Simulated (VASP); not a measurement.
# Band-edge properties of Rb2O (R-3m), part 7 of 10

Aim: the gap of Rb2O, the masses at its band edges and their response to strain. The start is a computed cell from the Materials Project.

VASP 6.6.1, plane waves and PAW; the level of theory is named at each step.

So far, least gap on mesh and path (eV): step 3 (bands on a dense mesh, LDA) 0.357; step 5 (bands with spin-orbit coupling, LDA, spin-orbit coupling) 0.355; step 8 (bands on the mesh of the strain series, LDA) 0.356; step 10 (bands of the strained cell, strain hydrostatic -0.5 %, LDA) 0.369; step 12 (bands of the strained cell, strain hydrostatic 0.5 %, LDA) 0.346.

## (15) Strained cell, atoms relaxed, strain along x 0.5 %

Level of this step: LDA; plane waves and PAW (Rb_sv, O) (VASP).

The input, INCAR:

```
SYSTEM = Rb2O
PREC = Accurate
ENCUT = 520
EDIFF = 1E-06
NELM = 100
ISMEAR = 0
SIGMA = 0.02
LREAL = .FALSE.
ALGO = Normal
GGA = CA
NBANDS = 18
LORBIT = 11
LWAVE = .FALSE.
LCHARG = .FALSE.
KPAR = 4
IBRION = 2
NSW = 30
ISIF = 2
EDIFFG = -0.003
```

The input, POSCAR:

```
Rb2O
1.0
    2.1733004209      1.2485130180      5.9389880000
   -2.1733004209      1.2485130180      5.9389880000
    0.0000000000     -2.4970260360      5.9389880000
Rb O
2 1
Direct
    0.2671446482      0.2671446482      0.2671446482
    0.7328553518      0.7328553518      0.7328553518
    0.0000000000      0.0000000000      0.0000000000
```

The input, KPOINTS:

```
Automatic mesh
0
Gamma
8 8 8
0 0 0
```

The projector-augmented-wave data sets are Rb_sv and O (LDA family, release 64).

The run is started by

```
$ mpirun -np 4 vasp_std
```

The program printed:

```text
[... set-up lines as in an earlier step ...]
 entering main loop
       N       E                     dE             d eps       ncg     rms          rms(c)
DAV:   1     0.133537120268E+03    0.13354E+03   -0.10835E+04  5400   0.115E+03
DAV:   2    -0.700361184384E+01   -0.14054E+03   -0.13685E+03  7430   0.232E+02
DAV:   3    -0.163978824259E+02   -0.93943E+01   -0.93745E+01  7624   0.602E+01
DAV:   4    -0.165587289732E+02   -0.16085E+00   -0.16075E+00  7932   0.680E+00
[...]
DAV:  15    -0.108213855795E+02    0.57101E-04   -0.42642E-04  5876   0.644E-02    0.243E-03
DAV:  16    -0.108213866285E+02   -0.10490E-05   -0.10542E-05  6484   0.150E-02    0.361E-03
DAV:  17    -0.108213865312E+02    0.97315E-07   -0.65574E-07  3698   0.381E-03
   1 F= -.10821387E+02 E0= -.10821387E+02  d E =-.108214E+02
[...]
2 F= -.10821405E+02 E0= -.10821405E+02  d E =-.182451E-04
[...]
3 F= -.10821442E+02 E0= -.10821442E+02  d E =-.554080E-04
[...]
4 F= -.10821437E+02 E0= -.10821437E+02  d E =-.506258E-04
[...]
5 F= -.10821453E+02 E0= -.10821453E+02  d E =-.663366E-04
[...]
reached required accuracy - stopping structural energy minimisation
```

It took 2.5 min on 4 MPI ranks of Intel Xeon 6975P-C (Granite Rapids), shared host; peak memory 1.7 GiB; 9 min of CPU time.

Parts of OUTCAR (step 15):

```text
  Total       -1.2640217     -1.2069459     -0.4619044      0.0000000      0.0026829      0.0000000
  in kB      -20.9453960    -19.9996245     -7.6539586      0.0000000      0.0444575      0.0000000
  external PRESSURE =     -16.1996597 kB  Pullay stress =       0.0000000 kB

 POSITION                                       TOTAL-FORCE (eV/Angst)
 -----------------------------------------------------------------------------------
      0.00000     -0.00012      4.76434         0.000000     -0.000070     -0.000298
      0.00000      0.00012     13.05263         0.000000      0.000070      0.000298
      0.00000      0.00000      0.00000        -0.000000     -0.000000      0.000000
 -----------------------------------------------------------------------------------
    total drift:                                0.000000     -0.000000      0.000000

  FREE ENERGIE OF THE ION-ELECTRON SYSTEM (eV)
  ---------------------------------------------------
  free  energy   TOTEN  =       -10.8214528678 eV

  energy  without entropy=      -10.8214528678  energy(sigma->0) =      -10.82145287

[... 2 parts as in an earlier step ...]

[... 2 further parts left out ...]
[key lines of the parts left out:]
E-fermi :   0.1781
```

Hardly anything moved in the relaxation; the energy changed by under 0.2 meV an atom.

## (16) Bands of the strained cell, strain along x 0.5 %

Edit INCAR of step 15 so:

```diff
@@ -10,3 +10,3 @@
 GGA = CA
-NBANDS = 18
+NBANDS = 25
 LORBIT = 11
@@ -15,5 +15,2 @@
 KPAR = 4
-IBRION = 2
-NSW = 30
 ISIF = 2
-EDIFFG = -0.003
```

The input, POSCAR:

```
Rb2O
1.0
    2.1733004209      1.2485130180      5.9389880000
   -2.1733004209      1.2485130180      5.9389880000
    0.0000000000     -2.4970260360      5.9389880000
Rb O
2 1
Direct
    0.2673887175      0.2673887175      0.2674361920
    0.7326112825      0.7326112825      0.7325638080
    0.0000000000      0.0000000000      0.0000000000
```

KPOINTS is that of step 15.

The input, KPOINTS_OPT:

```
Line mode
16
Line-mode
Reciprocal
  0.00000000   0.00000000   0.00000000 GAMMA
 -0.50000000  -0.50000000  -1.00000000 Y

 -0.50000000  -0.50000000  -1.00000000 Y
 -0.69612919  -0.69612919  -1.10774161 F

 -0.69612919  -0.69612919  -1.10774161 F
  0.00000000   0.00000000  -0.50000000 L

  0.00000000   0.00000000  -0.50000000 L
  0.19558914  -0.19558914  -0.50000000 I

  0.80441086   0.19558914   0.50000000 I1
  0.50000000   0.50000000   0.50000000 Z

  0.50000000   0.50000000   0.50000000 Z
  0.69612919   0.69612919   0.10774161 F1

 -0.50000000  -0.50000000  -1.00000000 Y
 -0.39368453  -0.60631547  -1.00000000 X1

  0.39368453  -0.39368453   0.00000000 X
  0.00000000   0.00000000   0.00000000 GAMMA

  0.00000000   0.00000000   0.00000000 GAMMA
  0.00000000  -0.50000000  -0.50000000 N

  0.50000000   0.00000000   0.00000000 M
  0.00000000   0.00000000   0.00000000 GAMMA
```

The run is started by

```
$ mpirun -np 4 vasp_std
```

The program printed:

```text
[... set-up lines as in an earlier step ...]
 entering main loop
       N       E                     dE             d eps       ncg     rms          rms(c)
DAV:   1     0.116912820745E+03    0.11691E+03   -0.10294E+04  7500   0.826E+02
DAV:   2    -0.937521175471E+01   -0.12629E+03   -0.12036E+03 10568   0.187E+02
DAV:   3    -0.164448067345E+02   -0.70696E+01   -0.70364E+01 10357   0.402E+01
DAV:   4    -0.165667073099E+02   -0.12190E+00   -0.12181E+00 10704   0.416E+00
[...]
DAV:  15    -0.108214522638E+02    0.69510E-04   -0.32158E-04  9258   0.478E-02    0.690E-03
DAV:  16    -0.108214535010E+02   -0.12372E-05   -0.92537E-06  8434   0.125E-02    0.578E-03
DAV:  17    -0.108214529513E+02    0.54970E-06   -0.11961E-06  5132   0.290E-03
   1 F= -.10821453E+02 E0= -.10821453E+02  d E =-.103290E-14
 Start KPOINTS_OPT (optional k-point list driver)
k-point batch [1-150\160]
       N       E                     dE             ncg
DAV:   1    -0.210107039214E+05   -0.10621E+06     7500
DAV:   2    -0.378384050350E+05   -0.16828E+05    10010
DAV:   3    -0.390191440658E+05   -0.11807E+04    10961
DAV:   4    -0.390455696152E+05   -0.26426E+02    10569
DAV:   5    -0.390460096512E+05   -0.44004E+00    10545
DAV:   6    -0.390460142241E+05   -0.45730E-02    10764
DAV:   7    -0.390460142829E+05   -0.58768E-04     9200
DAV:   8    -0.390460142835E+05   -0.62751E-06     6650
k-point batch [151-160\160]
       N       E                     dE             ncg
DAV:   1     0.816469189860E+05   -0.32784E+04      500
DAV:   2     0.805438820197E+05   -0.11030E+04      659
DAV:   3     0.804697562445E+05   -0.74126E+02      757
DAV:   4     0.804679475965E+05   -0.18086E+01      664
DAV:   5     0.804679226835E+05   -0.24913E-01      696
DAV:   6     0.804679223756E+05   -0.30794E-03      712
DAV:   7     0.804679223738E+05   -0.17774E-05      624
DAV:   8     0.804679223738E+05   -0.23501E-07      448
```

It took 2.7 min on 4 MPI ranks; peak memory 2.4 GiB.

Parts of OUTCAR (step 16):

```text
  Total       -1.2556986     -1.1986267     -0.4496971      0.0000000      0.0026748      0.0000000
  in kB      -20.8074786    -19.8617727     -7.4516788      0.0000000      0.0443228      0.0000000
  external PRESSURE =     -16.0403100 kB  Pullay stress =       0.0000000 kB

 POSITION                                       TOTAL-FORCE (eV/Angst)
 -----------------------------------------------------------------------------------
      0.00000     -0.00012      4.76434         0.000000     -0.000078      0.000578
      0.00000      0.00012     13.05263         0.000000      0.000078     -0.000578
      0.00000      0.00000      0.00000         0.000000     -0.000000     -0.000000
 -----------------------------------------------------------------------------------
    total drift:                               -0.000000     -0.000000      0.000000

  FREE ENERGIE OF THE ION-ELECTRON SYSTEM (eV)
  ---------------------------------------------------
  free  energy   TOTEN  =       -10.8214529513 eV

  energy  without entropy=      -10.8214529513  energy(sigma->0) =      -10.82145295

[... 2 parts as in an earlier step ...]

[... 1 further part left out ...]
[key lines of the parts left out:]
E-fermi :   0.1072
```

The electronic bands at the labelled points (eV, zero at the valence-band top; v1 is the highest filled band, c1 the lowest empty one):

| point | v3 | v2 | v1 | c1 | c2 | c3 | c4 |
| --- | --- | --- | --- | --- | --- | --- | --- |
| Γ | -0.83 | -0.49 | -0.48 | 0.35 | 4.53 | 5.54 | 5.57 |
| 0.53 of the way | -0.64 | -0.36 | -0.29 | 1.86 | 4.20 | 4.81 | 4.95 |
| Y | -0.72 | -0.15 | 0.00 | 2.60 | 3.42 | 3.90 | 5.84 |
| 0.53 of the way | -0.72 | -0.15 | -0.02 | 2.56 | 3.44 | 4.04 | 5.77 |
| F | -0.73 | -0.17 | -0.06 | 2.44 | 3.58 | 4.30 | 5.68 |
| 0.53 of the way | -0.65 | -0.15 | -0.02 | 2.58 | 3.44 | 4.07 | 5.67 |
| L | -0.55 | -0.14 | -0.04 | 2.68 | 3.34 | 4.50 | 5.80 |
| 0.47 of the way | -0.39 | -0.17 | -0.10 | 2.75 | 3.38 | 4.75 | 5.00 |
| I | -0.30 | -0.23 | -0.12 | 2.96 | 3.57 | 3.78 | 5.31 |
| jump to I1 | -0.30 | -0.23 | -0.12 | 2.96 | 3.57 | 3.78 | 5.31 |
| 0.53 of the way | -0.69 | -0.45 | -0.26 | 2.04 | 4.17 | 4.45 | 5.00 |
| Z | -1.00 | -0.47 | -0.46 | 1.87 | 3.30 | 5.15 | 6.18 |
| 0.53 of the way | -0.70 | -0.24 | -0.21 | 2.17 | 3.86 | 4.50 | 5.06 |
| F1 | -0.73 | -0.17 | -0.06 | 2.44 | 3.58 | 4.30 | 5.68 |
| jump to Y | -0.72 | -0.15 | 0.00 | 2.60 | 3.42 | 3.90 | 5.84 |
| 0.47 of the way | -0.65 | -0.17 | -0.02 | 2.67 | 3.46 | 3.86 | 5.77 |
| X1 | -0.46 | -0.20 | -0.07 | 2.88 | 3.62 | 3.68 | 5.57 |
| jump to X | -0.46 | -0.20 | -0.07 | 2.88 | 3.62 | 3.68 | 5.57 |
| 0.47 of the way | -0.48 | -0.42 | -0.12 | 2.07 | 4.30 | 4.51 | 5.08 |
| Γ | -0.83 | -0.49 | -0.48 | 0.35 | 4.53 | 5.54 | 5.57 |
| 0.47 of the way | -0.84 | -0.39 | -0.32 | 1.55 | 4.16 | 5.09 | 5.71 |
| N | -0.72 | -0.15 | 0.00 | 2.59 | 3.40 | 3.91 | 5.84 |
| jump to M | -0.55 | -0.13 | -0.05 | 2.68 | 3.33 | 4.48 | 5.80 |
| 0.53 of the way | -0.69 | -0.49 | -0.32 | 1.38 | 4.41 | 4.91 | 5.82 |
| Γ | -0.83 | -0.49 | -0.48 | 0.35 | 4.53 | 5.54 | 5.57 |

Of the projections kept (Rb, O), the largest for each band there; the rest of the weight can lie on other orbitals:

| point | v3 | v2 | v1 | c1 | c2 | c3 | c4 |
| --- | --- | --- | --- | --- | --- | --- | --- |
| Γ | O 0.92 | O 0.92 | O 0.92 | Rb 0.84 | O 0.59 | Rb 1.00 | Rb 1.00 |
| Y | O 0.90 | O 0.91 | O 0.91 | Rb 0.98 | O 0.53 | Rb 0.99 | Rb 0.82 |
| F | O 0.90 | O 0.91 | O 0.91 | Rb 0.58 | Rb 0.84 | Rb 0.82 | Rb 0.84 |
| L | O 0.91 | O 0.91 | O 0.90 | Rb 0.80 | Rb 0.97 | Rb 0.99 | Rb 0.58 |
| I | O 0.91 | O 0.90 | O 0.92 | Rb 0.94 | Rb 0.91 | Rb 0.70 | Rb 0.93 |
| I1 | O 0.91 | O 0.90 | O 0.92 | Rb 0.94 | Rb 0.91 | Rb 0.70 | Rb 0.93 |

The electronic bands as a text plot (rows in eV, shown from -1.0 to 6.4 only; labels by their first letter):

```
    6.2 | +    +     ++  ++++++  +++   +     ++             + +
    5.9 |  +    +++++  +            +   +++++           +++++++
    5.6 |+++   +  ++ ++ +       +      +++ ++     ++++++++     ++
    5.3 |  +  +          + +++    +          +  +++   +        +
    5.0 |   ++            +   ++ + + ++       ++       +      +
    4.7 |    +          +++         +           +   +   +    +  +
    4.4 |++++ +   +   ++      +++    ++  +    ++++++ ++  + +++++
    4.1 |    + +++ +++     + ++++    + ++    +         +  + +
    3.7 |     +             ++      + +   +++++         +
    3.4 |      +++++++++++++     +++   ++++++            +++
    3.1 |
    2.8 |              ++++++              +++
    2.5 |      ++++++++      +         ++++   +          +++
    2.2 |     +               +       +        +        +   +
    1.9 |    +                 +++++++          +      +
    1.6 |   +                                                +
    1.3 |  +                                     +            +
    1.0 |                                             +
    0.7 | +                                       +  +         +
    0.4 |+                                         ++           +
    0.1 |      **********              *****             **
   -0.2 |   *********************    *************     ********
   -0.5 |*******     *****   ********  ** **   ********    ******
   -0.8 |***    *****          ********  *        *********   ***
         Γ      Y F    L   I|I    Z     F|X|X       Γ    N|M    Γ
```

On this path the gap is indirect, 0.35 eV, with the valence top at Y and the conduction bottom at Γ. The least direct gap is 0.84 eV.

## (17) Strained cell, atoms relaxed

Edit INCAR of step 16 so:

```diff
@@ -10,3 +10,3 @@
 GGA = CA
-NBANDS = 25
+NBANDS = 18
 LORBIT = 11
@@ -15,2 +15,5 @@
 KPAR = 4
+IBRION = 2
+NSW = 30
 ISIF = 2
+EDIFFG = -0.003
```

The input, POSCAR:

```
Rb2O
1.0
    2.1624879810      1.2422704529      5.9389880000
   -2.1624879810      1.2422704529      5.9389880000
    0.0000000000     -2.4845409058      5.9389880000
Rb O
2 1
Direct
    0.2671446482      0.2671446482      0.2671446482
    0.7328553518      0.7328553518      0.7328553518
    0.0000000000      0.0000000000      0.0000000000
```

KPOINTS is that of step 16.

The run is started by

```
$ mpirun -np 4 vasp_std
```

The program printed:

```text
[... set-up lines as in an earlier step ...]
 entering main loop
       N       E                     dE             d eps       ncg     rms          rms(c)
DAV:   1     0.133375802620E+03    0.13338E+03   -0.10865E+04  5400   0.115E+03
DAV:   2    -0.728522563633E+01   -0.14066E+03   -0.13622E+03  7502   0.233E+02
DAV:   3    -0.164373650115E+02   -0.91521E+01   -0.91346E+01  7694   0.595E+01
DAV:   4    -0.165853974293E+02   -0.14803E+00   -0.14795E+00  7732   0.649E+00
[...]
DAV:  15    -0.108330500178E+02    0.66032E-04   -0.49981E-04  5876   0.704E-02    0.241E-03
DAV:  16    -0.108330511592E+02   -0.11414E-05   -0.11863E-05  6518   0.164E-02    0.332E-03
DAV:  17    -0.108330510913E+02    0.67896E-07   -0.61271E-07  3758   0.377E-03
   1 F= -.10833051E+02 E0= -.10833051E+02  d E =-.108331E+02
[...]
2 F= -.10833075E+02 E0= -.10833075E+02  d E =-.234104E-04
[...]
3 F= -.10833121E+02 E0= -.10833121E+02  d E =-.699124E-04
[...]
4 F= -.10833108E+02 E0= -.10833108E+02  d E =-.564526E-04
[...]
5 F= -.10833133E+02 E0= -.10833133E+02  d E =-.816398E-04
[...]
reached required accuracy - stopping structural energy minimisation
```

Elapsed: 2.5 min, on 4 MPI ranks; peak memory 1.7 GiB; 8.9 min of CPU time.

Parts of OUTCAR (step 17):

```text
  Total       -1.1730587     -1.1152502     -0.4561687      0.0000000      0.0024151      0.0000000
  in kB      -19.6334570    -18.6659170     -7.6348857      0.0000000      0.0404215      0.0000000
  external PRESSURE =     -15.3114199 kB  Pullay stress =       0.0000000 kB

 POSITION                                       TOTAL-FORCE (eV/Angst)
 -----------------------------------------------------------------------------------
      0.00000      0.00004      4.75465         0.000000     -0.000016      0.000237
      0.00000     -0.00004     13.06232         0.000000      0.000016     -0.000237
      0.00000      0.00000      0.00000         0.000000     -0.000000      0.000000
 -----------------------------------------------------------------------------------
    total drift:                               -0.000000      0.000000     -0.000000

  FREE ENERGIE OF THE ION-ELECTRON SYSTEM (eV)
  ---------------------------------------------------
  free  energy   TOTEN  =       -10.8331327311 eV

  energy  without entropy=      -10.8331327311  energy(sigma->0) =      -10.83313273

[... 2 parts as in an earlier step ...]

[... 2 further parts left out ...]
[key lines of the parts left out:]
E-fermi :   0.1428
```

[end of part 7 of 10]

[Lines on the potential files, build, host, timing and source positions are cut from VASP's logs without a mark.]

[Logs are printed without paths, hosts, clocks, repeated set-up lines and the standing remarks that a program may print on its own settings, such as how far it seeks lower states.]

[Hosts, paths, dates, database ids (printed as entryN), source tags and the programs' standing remarks are cut or masked in the printed files.]

[In band tables of VASP the shares of atoms and orbitals are scaled to a sum of 1 inside the atoms' spheres.]

[Gaps and slopes under strain along one axis are those of the sampled path and mesh points; where strain splits equal valleys, another of them can be the edge.]
